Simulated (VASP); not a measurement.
# Al2Zn (P-3m1) in VASP: notebook

Al2Zn is run at these levels: LDA, BLYP+D3(BJ); tasks: single point.

All numbers are computed with VASP 6.6.1; they aren't measurements. Logs are shortened: lines on timing, memory, paths and dates and some standing lists are left out, and cuts for length are marked.

## Step 1: The cell of the first run

The structure is trigonal, space group P-3m1 (No. 164). The conventional cell has a = 2.762 Å, b = 2.762 Å, c = 6.891 Å, α = 90.00°, β = 90.00°, γ = 120.00°. Within 3.6 Å of Al (site symmetry 3m) lie 9 Al at 2.76 to 2.79 Å and 3 Zn at 2.80 Å. Within 3.6 Å of Zn (site symmetry -3m) lie 6 Zn at 2.76 Å and 6 Al at 2.80 Å.

## Step 2: Single point, LDA

INCAR reads:

```
SYSTEM = Al2Zn
  PREC = Accurate
  ENCUT = 520
  EDIFF = 1E-6
  ISMEAR = -1
  SIGMA = 0.01
  LREAL = .FALSE.
  LASPH = .TRUE.
  NELM = 100
  ALGO = Normal
  ISIF = 2
  LWAVE = .FALSE.
  LCHARG = .FALSE.
  GGA = CA
  NBANDS = 16
```

KPOINTS reads:

```
Automatic mesh
0
G
  7 7 3
  0 0 0
```

POSCAR reads:

```
Al2Zn
1.0
    2.7616546654      0.0000028459      0.0000000000
   -1.3808297973      2.3916616738      0.0000000000
    0.0000000000      0.0000000000      6.8908488052
Al Zn
2 1
Direct
    0.3333333333      0.6666666667      0.3340070528
    0.6666666667      0.3333333333      0.6659929472
    0.0000000000      0.0000000000      0.0000000000
```

Potentials or basis: VASP PAW LDA potentials, release 64 (Al, Zn).

Command:

```bash
$ cat potpaw_LDA.64/Al/POTCAR potpaw_LDA.64/Zn/POTCAR > POTCAR
$ mpirun -np 1 vasp_std > vasp.out
```

OUTCAR:

```text
SYSTEM = Al2Zn
   PREC = Accurate
   ENCUT = 520
   EDIFF = 1E-6
   ISMEAR = -1
   LREAL = .FALSE.
   LASPH = .TRUE.
   NELM = 100
   ISIF = 2
   GGA = CA

 ion  position               nearest neighbor table
   1  0.333  0.667  0.334-   2 2.79   2 2.79   2 2.79   3 2.80   3 2.80   3 2.80
   2  0.667  0.333  0.666-   1 2.79   1 2.79   1 2.79   3 2.80   3 2.80   3 2.80
   3  0.000  0.000  0.000-   1 2.80   2 2.80   2 2.80   1 2.80   2 2.80   1 2.80

  LATTYP: Found a hexagonal cell.
 ALAT       =     2.7616546654
 C/A-ratio  =     2.4951884432

  Lattice vectors:

 A1 = (   2.7616546654,   0.0000028459,   0.0000000000)
 A2 = (  -1.3808297973,   2.3916616738,   0.0000000000)
 A3 = (   0.0000000000,   0.0000000000,   6.8908488052)

Analysis of symmetry for initial positions (statically):
=====================================================================
 Subroutine PRICEL returns:
 Original cell was already a primitive cell.

 Routine SETGRP: Setting up the symmetry group for a
 hexagonal supercell.

 Subroutine GETGRP returns: Found 12 space group operations
 (whereof 12 operations were pure point group operations)
 out of a pool of 24 trial point group operations.

The static configuration has the point symmetry D_3d.

Analysis of symmetry for dynamics (positions and initial velocities):
=====================================================================
 Subroutine PRICEL returns:
 Original cell was already a primitive cell.

 Routine SETGRP: Setting up the symmetry group for a
 hexagonal supercell.

 Subroutine GETGRP returns: Found 12 space group operations
 (whereof 12 operations were pure point group operations)
 out of a pool of 24 trial point group operations.

The dynamic configuration has the point symmetry D_3d.

 Subroutine INISYM returns: Found 12 space group operations
 (whereof 12 operations are pure point group operations),
 and found     1 'primitive' translations

----------------------------------------------------------------------------------------

                                     Primitive cell

  volume of cell :      45.5137

  direct lattice vectors                    reciprocal lattice vectors
     2.761654665  0.000002846  0.000000000     0.362101539  0.209059919  0.000000000
    -1.380829797  2.391661674  0.000000000    -0.000000431  0.418119091  0.000000000
     0.000000000  0.000000000  6.890848805     0.000000000  0.000000000  0.145120003

  length of vectors
     2.761654665  2.761654665  6.890848805     0.418119091  0.418119091  0.145120003

  position of ions in fractional coordinates (direct lattice)
     0.333333333  0.666666667  0.334007053
     0.666666667  0.333333333  0.665992947
     0.000000000  0.000000000  0.000000000

  ion indices of the primitive-cell ions
   primitive index   ion index
                 1           1
                 2           2
                 3           3

----------------------------------------------------------------------------------------

 KPOINTS: Automatic mesh

Automatic generation of k-mesh.
 Grid dimensions read from file:
 generate k-points for:    7    7    3

 Generating k-lattice:

  Cartesian coordinates                     Fractional coordinates (reciprocal lattice)
     0.051728791  0.029865703  0.000000000     0.142857143  0.000000000  0.000000000
    -0.000000062  0.059731299  0.000000000     0.000000000  0.142857143  0.000000000
     0.000000000  0.000000000  0.048373334     0.000000000  0.000000000  0.333333333

  Length of vectors
     0.059731299  0.059731299  0.048373334

  Shift w.r.t. Gamma in fractional coordinates (k-lattice)
     0.000000000  0.000000000  0.000000000

 Subroutine IBZKPT returns following result:
 ===========================================

 Found     20 irreducible k-points:

 Following reciprocal coordinates:
            Coordinates               Weight
  0.000000  0.000000  0.000000      1.000000
  0.142857 -0.000000  0.000000      6.000000
  0.285714 -0.000000  0.000000      6.000000
  0.428571 -0.000000  0.000000      6.000000
  0.142857  0.142857  0.000000      6.000000
  0.285714  0.142857  0.000000     12.000000
[... 12 lines left out ...]
  0.428571  0.142857  0.333333     12.000000
  0.285714  0.285714  0.333333     12.000000
   k-points           NKPTS =     20   k-points in BZ     NKDIM =     20   number of bands    NBANDS=     16
   number of dos      NEDOS =    301   number of ions     NIONS =      3
   total plane-waves  NPLWV =  31104
   dimension x,y,z NGX =    24 NGY =   24 NGZ =   54
   dimension x,y,z NGXF=    48 NGYF=   48 NGZF=  108
   ions per type =               2   1
   NGX,Y,Z   is equivalent  to a cutoff of  14.45, 14.45, 13.03 a.u.
   NGXF,Y,Z  is equivalent  to a cutoff of  28.90, 28.90, 26.06 a.u.
 SYSTEM =  Al2Zn
   PREC   = accura    normal or accurate (medium, high low for compatibility)
   ISTART =      0    job   : 0-new  1-cont  2-samecut
   ICHARG =      2    charge: 1-file 2-atom 10-const
   ISPIN  =      1    spin polarized calculation?
   LNONCOLLINEAR =      F non collinear calculations
   LSORBIT =      F    spin-orbit coupling
   LASPH  =      T    aspherical Exc in radial PAW
   ENCUT  =  520.0 eV  38.22 Ry    6.18 a.u.   5.13  5.13 12.81*2*pi/ulx,y,z
   NELM   =    100;   NELMIN=  2; NELMDL= -5     # of ELM steps
   EDIFF  = 0.1E-05   stopping-criterion for ELM
   LREAL  =      F    real-space projection
   EDIFFG = 0.1E-04   stopping-criterion for IOM
   NSW    =      0    number of steps for IOM
   IBRION =     -1    ionic relax: 0-MD 1-quasi-New 2-CG
   NFREE  =      0    steps in history (QN), initial steepest desc. (CG)
   ISIF   =      2    stress and relaxation
   ISYM   =      2    0-nonsym 1-usesym 2-fastsym
   POTIM  = 0.5000    time-step for ionic-motion
   TEBEG  =    0.0;   TEEND  =   0.0 temperature during run
   PSTRESS=    0.0 pullay stress
   NELECT =      18.0000    total number of electrons
   NUPDOWN=      -1.0000    fix difference up-down
   EMIN   =  10.00;   EMAX   =-10.00  energy-range for DOS
   EFERMI =   0.00;   METHOD = LEGACY
   ISMEAR =    -1;   SIGMA  =   0.01  broadening in eV -4-tet -1-fermi 0-gaus
   EFERMI_NEDOS =   21; number of points for ismear=-14 and -15
   IALGO  =     38    algorithm
   IMIX   =      4    mixing-type and parameters
     AMIX     =   0.40;   BMIX     =  1.00
     AMIX_MAG =   1.60;   BMIX_MAG =  1.00
  volume/ion in A,a.u.               =      15.17       102.38
  Fermi-wavevector in a.u.,A,eV,Ry     =   1.201669  2.270826 19.646937  1.444009
  Thomas-Fermi vector in A             =   2.337472
   LORBIT       =      0    0 simple, 1 ext, 2 COOP (PROOUT), +10 PAW based schemes
   GGA     = CA    functional components
   LHFCALC =     F    Hartree Fock is set to
   AEXX    =    0.0000 exact exchange contribution
   IVDW    =     0    specifies the selected vdW correction
   LEPSILON=     F    determine dielectric tensor
   LRPA    =     F    only Hartree local field effects (RPA)
 non-spin polarized calculation
  energy-cutoff  :      520.00
  volume of cell :       45.51
 maximum number of plane-waves:      1239
 NGX is ok and might be reduce to    24
   NGX = 11   NGY = 11   NGZ = 25

 number of electron      18.0000006 magnetization

 Free energy of the ion-electron system (eV)
  ---------------------------------------------------
  ext. energy  EPLUGINS =         0.00000000
  ---------------------------------------------------
  free energy    TOTEN  =       -10.21783568 eV

  energy without entropy =      -10.21670683  energy(sigma->0) =      -10.21727125

 E-fermi :   6.6602     XC(G=0): -11.0736

 val. band max:        6.6447766078   @ k =   0.4286  -0.0000   0.3333
 cond. band min:       6.6759471317   @ k =   0.2857   0.2857   0.3333
 fundamental gap:      0.0311705239
 Fermi energy:         6.6601950676

 k-point     1 :       0.0000    0.0000    0.0000
  band No.  band energies     occupation
      1      -4.5433      2.00000
      2      -1.8937      2.00000
      3      -1.4435      2.00000
      4      -1.0285      2.00000
      5      -1.0285      2.00000
      6      -0.6722      2.00000
[... 8 lines left out ...]
     15      20.7895      0.00000
     16      21.4561      0.00000

 k-point     2 :       0.1429   -0.0000    0.0000
  band No.  band energies     occupation
      1      -4.0158      2.00000
      2      -1.5793      2.00000
      3      -1.3018      2.00000
      4      -1.0716      2.00000
      5      -0.9169      2.00000
      6      -0.6937      2.00000
[... 8 lines left out ...]
     15      18.3589      0.00000
     16      19.0178      0.00000

 k-point     3 :       0.2857   -0.0000    0.0000
  band No.  band energies     occupation
      1      -2.5042      2.00000
      2      -1.4129      2.00000
      3      -1.3032      2.00000
      4      -0.8765      2.00000
      5      -0.7442      2.00000
      6      -0.6528      2.00000
[... 8 lines left out ...]
     15      16.3000      0.00000
     16      17.3845      0.00000

 k-point     4 :       0.4286   -0.0000    0.0000
  band No.  band energies     occupation
      1      -1.6029      2.00000
      2      -1.3830      2.00000
      3      -1.0179      2.00000
      4      -0.7820      2.00000
      5      -0.4317      2.00000
      6       0.4745      2.00000
[... 8 lines left out ...]
     15      14.6471      0.00000
     16      15.9122      0.00000
[... 248 lines left out ...]
 k-point    18 :      -0.1429    0.4286    0.3333
  band No.  band energies     occupation
      1      -1.4654      2.00000
      2      -1.3356      2.00000
      3      -1.0559      2.00000
      4      -0.8422      2.00000
      5      -0.8009      2.00000
      6      -0.1289      2.00000
[... 8 lines left out ...]
     15      14.4768      0.00000
     16      15.5647      0.00000

 k-point    19 :       0.4286    0.1429    0.3333
  band No.  band energies     occupation
      1      -1.4660      2.00000
      2      -1.3396      2.00000
      3      -0.9062      2.00000
      4      -0.8794      2.00000
      5      -0.5873      2.00000
      6       2.5466      2.00000
[... 8 lines left out ...]
     15      11.4882      0.00000
     16      15.1377      0.00000

 k-point    20 :       0.2857    0.2857    0.3333
  band No.  band energies     occupation
      1      -1.2616      2.00000
      2      -1.1473      2.00000
      3      -1.0233      2.00000
      4      -0.9347      2.00000
      5      -0.8580      2.00000
      6       2.1705      2.00000
[... 8 lines left out ...]
     15      11.4308      0.00000
     16      13.8786      0.00000

------------------------ aborting loop because EDIFF is reached ----------------------------------------

  FORCE on cell =-STRESS in cart. coord.  units (eV):
  Direction    XX          YY          ZZ          XY          YZ          ZX
  --------------------------------------------------------------------------------------
  -------------------------------------------------------------------------------------
  Total        0.0585222      0.0585222      0.0390714      0.0000000      0.0000000     -0.0000000
  in kB        2.0601034      2.0601034      1.3753963      0.0000000      0.0000000     -0.0000000
  external PRESSURE =       1.8318677 kB  Pullay stress =       0.0000000 kB

 VOLUME and BASIS-vectors are now :
 -----------------------------------------------------------------------------
  energy-cutoff  :      520.00
  volume of cell :       45.51
      direct lattice vectors                 reciprocal lattice vectors
     2.761654665  0.000002846  0.000000000     0.362101539  0.209059919  0.000000000
    -1.380829797  2.391661674  0.000000000    -0.000000431  0.418119091  0.000000000
     0.000000000  0.000000000  6.890848805     0.000000000  0.000000000  0.145120003

 POSITION                                       TOTAL-FORCE (eV/Angst)
 -----------------------------------------------------------------------------------
     -0.00000      1.59444      2.30159         0.000000     -0.000000     -0.000586
      1.38083      0.79722      4.58926        -0.000000      0.000000      0.000586
      0.00000      0.00000      0.00000        -0.000000      0.000000      0.000000
 -----------------------------------------------------------------------------------
    total drift:                                0.000000      0.000000     -0.000000

  FREE ENERGIE OF THE ION-ELECTRON SYSTEM (eV)
  ---------------------------------------------------
  free  energy   TOTEN  =       -10.2178356753 eV

  energy  without entropy=      -10.2167068253  energy(sigma->0) =      -10.21727125
```

Wall time 9.8 s (1 thread of Intel Xeon Platinum 8488C (Sapphire Rapids), shared host); peak memory 0.16 GiB.

Results:

```yaml
Free_energy: -10.2178 eV
Pressure: 0.2 GPa
Band_gap_on_the_k_mesh: zero (band 9 reaches 9.18 eV, above the bottom of band 10 at 5.70 eV)
```

Levels at points of the mesh, in eV from the Fermi level:
```
           k point  band 7  band 8  band 9  band 10  band 11  band 12
(0.00, 0.00, 0.00)   -7.33   -7.33    1.05     1.64    12.23    12.23
```

Caveat: the k points lie up to 0.38 Å⁻¹ apart.

## Step 3: Single point, BLYP+D3(BJ)

This run uses another cell than the first one, of 15.22 Å³/atom, 1.003 times its volume.

INCAR reads:

```
SYSTEM = Al2Zn
AGGAC = 1.0 ; AGGAX = 1.0
ALDAC = 0.0 ; ALDAX = 1.0
ALGO = Normal ; EDIFF = 1E-7
ENCUT = 520 ; GGA = B5
ISIF = 2 ; ISMEAR = -1
IVDW = 12 ; LASPH = .TRUE.
LCHARG = .TRUE. ; LELF = .TRUE.
LREAL = .FALSE. ; LVHAR = .TRUE.
LWAVE = .FALSE. ; NBANDS = 16
NELM = 100 ; PREC = Accurate
SIGMA = 0.01 ; VDW_A1 = 0.4298
VDW_A2 = 4.2359 ; VDW_S6 = 1.0
VDW_S8 = 2.6996
```

KPOINTS reads:

```
k-points
0
G
  7 7 3
  0 0 0
```

POSCAR reads:

```
Al2Zn
1.0
    2.7602725076      0.0000028445      0.0000000000
   -1.3801387172      2.3904646907      0.0000000000
    0.0000000000      0.0000000000      6.9202277766
Al Zn
2 1
Direct
    0.3333333333      0.6666666667      0.3365584137
    0.6666666667      0.3333333333      0.6634415863
    0.0000000000      0.0000000000      0.0000000000
```

Potentials or basis: VASP PAW PBE potentials, release 64 (Al, Zn).

Command:

```bash
$ cat potpaw_PBE.64/Al/POTCAR potpaw_PBE.64/Zn/POTCAR > POTCAR
$ mpirun -np 1 vasp_std > vasp.out
```

OUTCAR:

```text
SYSTEM = Al2Zn
   EDIFF = 1E-7
   ENCUT = 520
   GGA = B5
   ISIF = 2
   ISMEAR = -1
   IVDW = 12
   LASPH = .TRUE.
   LREAL = .FALSE.
   NELM = 100
   PREC = Accurate
 IVDW          = 12

 ion  position               nearest neighbor table
   1  0.333  0.667  0.337-   2 2.77   2 2.77   2 2.77   3 2.82   3 2.82   3 2.82
   2  0.667  0.333  0.663-   1 2.77   1 2.77   1 2.77   3 2.82   3 2.82   3 2.82
   3  0.000  0.000  0.000-   1 2.82   2 2.82   1 2.82   2 2.82   2 2.82   1 2.82

  LATTYP: Found a hexagonal cell.
 ALAT       =     2.7602725076
 C/A-ratio  =     2.5070813688

  Lattice vectors:

 A1 = (   2.7602725076,   0.0000028445,   0.0000000000)
 A2 = (  -1.3801387172,   2.3904646907,   0.0000000000)
 A3 = (   0.0000000000,   0.0000000000,   6.9202277766)

Analysis of symmetry for initial positions (statically):
=====================================================================
 Subroutine PRICEL returns:
 Original cell was already a primitive cell.

 Routine SETGRP: Setting up the symmetry group for a
 hexagonal supercell.

 Subroutine GETGRP returns: Found 12 space group operations
 (whereof 12 operations were pure point group operations)
 out of a pool of 24 trial point group operations.
[... 163 lines left out ...]
 cond. band min:       7.4101367466   @ k =   0.2857   0.2857   0.3333
 fundamental gap:      0.0719995988
 Fermi energy:         7.3828593500

 k-point     1 :       0.0000    0.0000    0.0000
  band No.  band energies     occupation
      1      -3.8783      2.00000
      2      -1.2478      2.00000
      3      -0.7556      2.00000
      4      -0.4327      2.00000
      5      -0.4327      2.00000
      6      -0.0706      2.00000
[... 357 lines left out ...]
      3      -0.4109      2.00000
      4      -0.3272      2.00000
      5      -0.2421      2.00000
      6       2.7908      2.00000
[... 8 lines left out ...]
     15      12.1225      0.00000
     16      14.5055      0.00000

------------------------ aborting loop because EDIFF is reached ----------------------------------------

 Edisp (eV)   -2.58403

 E8    (eV) :    -1.9035

  FORCE on cell =-STRESS in cart. coord.  units (eV):
  Direction    XX          YY          ZZ          XY          YZ          ZX
  --------------------------------------------------------------------------------------
  -------------------------------------------------------------------------------------
  Total       0.06096     0.06096     0.06596     0.00000    -0.00000     0.00000
  in kB       2.13900     2.13900     2.31439     0.00000    -0.00000     0.00000
  external pressure =        2.20 kB  Pullay stress =        0.00 kB

 VOLUME and BASIS-vectors are now :
 -----------------------------------------------------------------------------
  energy-cutoff  :      520.00
  volume of cell :       45.66
      direct lattice vectors                 reciprocal lattice vectors
     2.760272508  0.000002845  0.000000000     0.362282855  0.209164602  0.000000000
    -1.380138717  2.390464691  0.000000000    -0.000000431  0.418328457  0.000000000
     0.000000000  0.000000000  6.920227777     0.000000000  0.000000000  0.144503914

 POSITION                                       TOTAL-FORCE (eV/Angst)
 -----------------------------------------------------------------------------------
     -0.00000      1.59364      2.32906        -0.000000     -0.000000     -0.001386
      1.38014      0.79682      4.59117         0.000000      0.000000      0.001386
      0.00000      0.00000      0.00000         0.000000      0.000000      0.000000
 -----------------------------------------------------------------------------------
    total drift:                               -0.000000      0.000000      0.000000

  FREE ENERGIE OF THE ION-ELECTRON SYSTEM (eV)
  ---------------------------------------------------
  free  energy   TOTEN  =        -8.1982835550 eV

  energy  without entropy=       -8.1976500559  energy(sigma->0) =       -8.19796681
```

stdout:

```text
POSCAR found type information on POSCAR AlZn
 POSCAR found :  2 types and       3 ions
 scaLAPACK will be used
 -----------------------------------------------------------------------------
|                                                                             |
|                                                                             |
|     You enforced a specific xc type in the INCAR file but a different       |
|     I HOPE YOU KNOW WHAT YOU ARE DOING!                                     |
|                                                                             |
 -----------------------------------------------------------------------------

 LDA part: xc-table for (Slater(with rela. corr.)+VWN5), standard interpolation
 POSCAR, INCAR and KPOINTS ok, starting setup
 FFT: planning ... GRIDC
 FFT: planning ... GRID_SOFT
 FFT: planning ... GRID
 WAVECAR not read
 entering main loop
```

Run time: 20 s. Hardware: 1 thread of Intel Xeon Platinum 8488C (Sapphire Rapids), shared host; peak memory 0.19 GiB.

Results:

| Item | Value |
| --- | --- |
| Free energy | -8.1983 eV |
| Pressure | 0.2 GPa |
| Band gap on the k mesh | zero (band 9 reaches 9.82 eV, above the bottom of band 10 at 6.33 eV) |
| Dispersion energy per atom | -0.861 eV |

Levels at points of the mesh, in eV from the Fermi level:
| k point | band 7 | band 8 | band 9 | band 10 | band 11 | band 12 |
| --- | --- | --- | --- | --- | --- | --- |
| (0.00, 0.00, 0.00) | -7.45 | -7.42 | 0.98 | 1.45 | 12.21 | 12.21 |

Caveat: the k points lie up to 0.38 Å⁻¹ apart; the PAW data sets were made with another functional, which shifts forces and pressure a little; pairwise dispersion overbinds metals, which lowers pressure and volume.
